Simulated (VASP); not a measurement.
# CdBr2 (R-3m) in VASP: further runs, part 2 of 2

VASP 6.6.1. The steps go on from the part before.

## 4. Single point, PBEsol (strain +0.030 along x and y, +0.030 along z)

The input, INCAR:

```
SYSTEM = CdBr2
PREC = Accurate ; ENCUT = 520
EDIFF = 1E-7 ; ISMEAR = 0
SIGMA = 0.05 ; LREAL = .False.
LASPH = .True. ; NELM = 80
ALGO = Normal ; ISIF = 2
LWAVE = .False. ; LCHARG = .False.
GGA = PS ; NBANDS = 20
```

The input, KPOINTS:

```
regular mesh
0
Gamma
  6 6 6
  0 0 0
```

The input, POSCAR:

```
CdBr2
1.0
    2.0342499231      1.1744747407      6.4100299000
   -2.0342499231      1.1744747407      6.4100299000
    0.0000000000     -2.3489494814      6.4100299000
Cd Br
1 2
Direct
    0.0000000000      0.0000000000      0.0000000000
    0.2500000000      0.2500000000      0.2500000000
    0.7500000000      0.7500000000      0.7500000000
```

Potentials or basis: VASP PAW PBE potentials, release 64 (Cd, Br).

Run with:

```bash
> cat potpaw_PBE.64/Cd/POTCAR potpaw_PBE.64/Br/POTCAR > POTCAR
> mpirun -np 1 vasp_std > vasp.out
```

OUTCAR:

```text
SYSTEM = CdBr2
   PREC = Accurate
   ENCUT = 520
   EDIFF = 1E-7
   ISMEAR = 0
   LREAL = .False.
   LASPH = .True.
   NELM = 80
   ISIF = 2
   GGA = PS

 ion  position               nearest neighbor table
   1  0.000  0.000  0.000-   3 2.84   2 2.84   3 2.84   3 2.84   2 2.84   2 2.84
   2  0.250  0.250  0.250-   1 2.84   1 2.84   1 2.84
   3  0.750  0.750  0.750-   1 2.84   1 2.84   1 2.84

  LATTYP: Found a trigonal (rhomboedric) cell.
 ALAT       =     6.8268621624
 COS(alpha) =     0.8224190629

  Lattice vectors:

 A1 = (   2.0342499231,   1.1744747407,   6.4100299000)
 A2 = (  -2.0342499231,   1.1744747407,   6.4100299000)
 A3 = (   0.0000000000,  -2.3489494814,   6.4100299000)

Analysis of symmetry for initial positions (statically):
=====================================================================
 Subroutine PRICEL returns:
 Original cell was already a primitive cell.

 Routine SETGRP: Setting up the symmetry group for a
 trigonal (rhombohedral) supercell.

 Subroutine GETGRP returns: Found 12 space group operations
 (whereof 12 operations were pure point group operations)
 out of a pool of 12 trial point group operations.

The static configuration has the point symmetry D_3d.

Analysis of symmetry for dynamics (positions and initial velocities):
=====================================================================
 Subroutine PRICEL returns:
 Original cell was already a primitive cell.

 Routine SETGRP: Setting up the symmetry group for a
 trigonal (rhombohedral) supercell.

 Subroutine GETGRP returns: Found 12 space group operations
 (whereof 12 operations were pure point group operations)
 out of a pool of 12 trial point group operations.

The dynamic configuration has the point symmetry D_3d.

 Subroutine INISYM returns: Found 12 space group operations
 (whereof 12 operations are pure point group operations),
 and found     1 'primitive' translations

----------------------------------------------------------------------------------------
[... 115 lines left out ...]
     AMIX_MAG =   1.60;   BMIX_MAG =  1.00
  volume/ion in A,a.u.               =      30.63       206.70
  Fermi-wavevector in a.u.,A,eV,Ry     =   1.074763  2.031008 15.716311  1.155116
  Thomas-Fermi vector in A             =   2.210601
   LORBIT       =      0    0 simple, 1 ext, 2 COOP (PROOUT), +10 PAW based schemes
   GGA     = PS    functional components
   LHFCALC =     F    Hartree Fock is set to
   AEXX    =    0.0000 exact exchange contribution
   IVDW    =     0    specifies the selected vdW correction
   LEPSILON=     F    determine dielectric tensor
   LRPA    =     F    only Hartree local field effects (RPA)
 non-spin polarized calculation
 Gauss-broadening in eV      SIGMA  =   0.05
  energy-cutoff  :      520.00
  volume of cell :       91.89
 maximum number of plane-waves:      2501
 NGX is ok and might be reduce to    54
   NGX = 25   NGY = 25   NGZ = 25

 number of electron      25.9999999 magnetization

 Free energy of the ion-electron system (eV)
  ---------------------------------------------------
  ext. energy  EPLUGINS =         0.00000000
  ---------------------------------------------------
  free energy    TOTEN  =        -7.39019496 eV

  energy without entropy =       -7.39019496  energy(sigma->0) =       -7.39019496

 E-fermi :  -0.4724     XC(G=0):  -8.6462

 val. band max:       -0.7002120665   @ k =  -0.1667   0.1667   0.0000
 cond. band min:       1.7690508778   @ k =   0.0000   0.0000   0.0000
 fundamental gap:      2.4692629443
 Fermi energy:        -0.4723678503

 k-point     1 :       0.0000    0.0000    0.0000
  band No.  band energies     occupation
      1     -14.3148      2.00000
      2     -13.7999      2.00000
      3      -7.5822      2.00000
      4      -7.5822      2.00000
      5      -7.4694      2.00000
      6      -7.3339      2.00000
[... 541 lines left out ...]
     19       9.1693      0.00000
     20      10.4128      0.00000

 [... further k-points ...]

------------------------ aborting loop because EDIFF is reached ----------------------------------------

  FORCE on cell =-STRESS in cart. coord.  units (eV):
  Direction    XX          YY          ZZ          XY          YZ          ZX
  --------------------------------------------------------------------------------------
  -------------------------------------------------------------------------------------
  Total       -1.5443989     -1.5443989     -1.3683929      0.0000000      0.0000000      0.0000000
  in kB      -26.9284142    -26.9284142    -23.8595423      0.0000000      0.0000000      0.0000000
  external PRESSURE =     -25.9054569 kB  Pullay stress =       0.0000000 kB

 VOLUME and BASIS-vectors are now :
 -----------------------------------------------------------------------------
  energy-cutoff  :      520.00
  volume of cell :       91.89
      direct lattice vectors                 reciprocal lattice vectors
     2.034249923  1.174474741  6.410029900     0.245790841  0.141907408  0.052001838
    -2.034249923  1.174474741  6.410029900    -0.245790841  0.141907408  0.052001838
     0.000000000 -2.348949481  6.410029900     0.000000000 -0.283814817  0.052001838

 POSITION                                       TOTAL-FORCE (eV/Angst)
 -----------------------------------------------------------------------------------
      0.00000      0.00000      0.00000         0.000000      0.000000      0.000000
      0.00000      0.00000      4.80752         0.000000     -0.000000      0.471559
      0.00000      0.00000     14.42257         0.000000      0.000000     -0.471559
 -----------------------------------------------------------------------------------
    total drift:                                0.000000      0.000000     -0.000000

  FREE ENERGIE OF THE ION-ELECTRON SYSTEM (eV)
  ---------------------------------------------------
  free  energy   TOTEN  =        -7.3901949608 eV

  energy  without entropy=       -7.3901949608  energy(sigma->0) =       -7.39019496
```

It took 2 min on 1 thread of AMD EPYC 7R13 (Zen 3), shared host; peak memory 0.37 GiB.

Results:

| Item | Value |
| --- | --- |
| Free energy | -7.3902 eV |
| Pressure | -2.6 GPa |
| Largest force | 0.472 eV/Å |
| Band gap on the k mesh | 2.47 eV (least direct gap 2.63 eV) |

Forces on the atoms (eV/Å):
```
Cd   0.000  0.000  0.000
Br   0.000  0.000  0.472
Br   0.000  0.000 -0.472
```

Stress tensor (GPa, compression positive):
```
-2.69  0.00  0.00
 0.00 -2.69  0.00
 0.00  0.00 -2.39
```

Levels at points of the mesh, in eV from the valence-band top:
| k point | band 11 | band 12 | band 13 | band 14 | band 15 | band 16 |
| --- | --- | --- | --- | --- | --- | --- |
| (0.00, 0.00, 0.00) | -0.19 | -0.19 | -0.16 | 2.47 | 5.19 | 7.79 |
| (0.50, 0.00, 0.00) | -1.22 | -0.75 | -0.37 | 3.75 | 6.27 | 7.85 |
| (0.50, 0.50, 0.00) | -1.16 | -0.12 | -0.04 | 3.18 | 5.47 | 7.61 |
| (0.50, 0.50, 0.50) | -0.53 | -0.07 | -0.07 | 3.68 | 5.13 | 8.00 |

Caveat: the cell differs from its parent crystal (strain +0.030 along x and y, +0.030 along z); the PAW data sets were made with another functional, which shifts forces and pressure a little. A k mesh can miss the band edges.

## 5. Overview

| cell | gap on the mesh (eV) | pressure (GPa) | largest force (eV/Å) |
| --- | --- | --- | --- |
| a = 6.815 Å, angles 34.2°, 3 atoms | 2.59 | -1.6 | 0.35 |
| a = 6.739 Å, angles 35.1°, 3 atoms | 2.47 | -2.1 | 0.37 |
| a = 6.827 Å, angles 34.7°, 3 atoms | 2.47 | -2.6 | 0.47 |

Alike in all rows: task single point; level PBEsol; potentials or basis VASP PAW PBE potentials, release 64 (Cd, Br); no spin polarisation; k mesh 6 × 6 × 6; cutoff (eV) 520; smearing gaussian 0.05 eV.

Caveats: the PAW data sets were made with another functional, which shifts forces and pressure a little.

Total energies depend on the potentials used, so only differences within one code and one set of settings carry meaning.
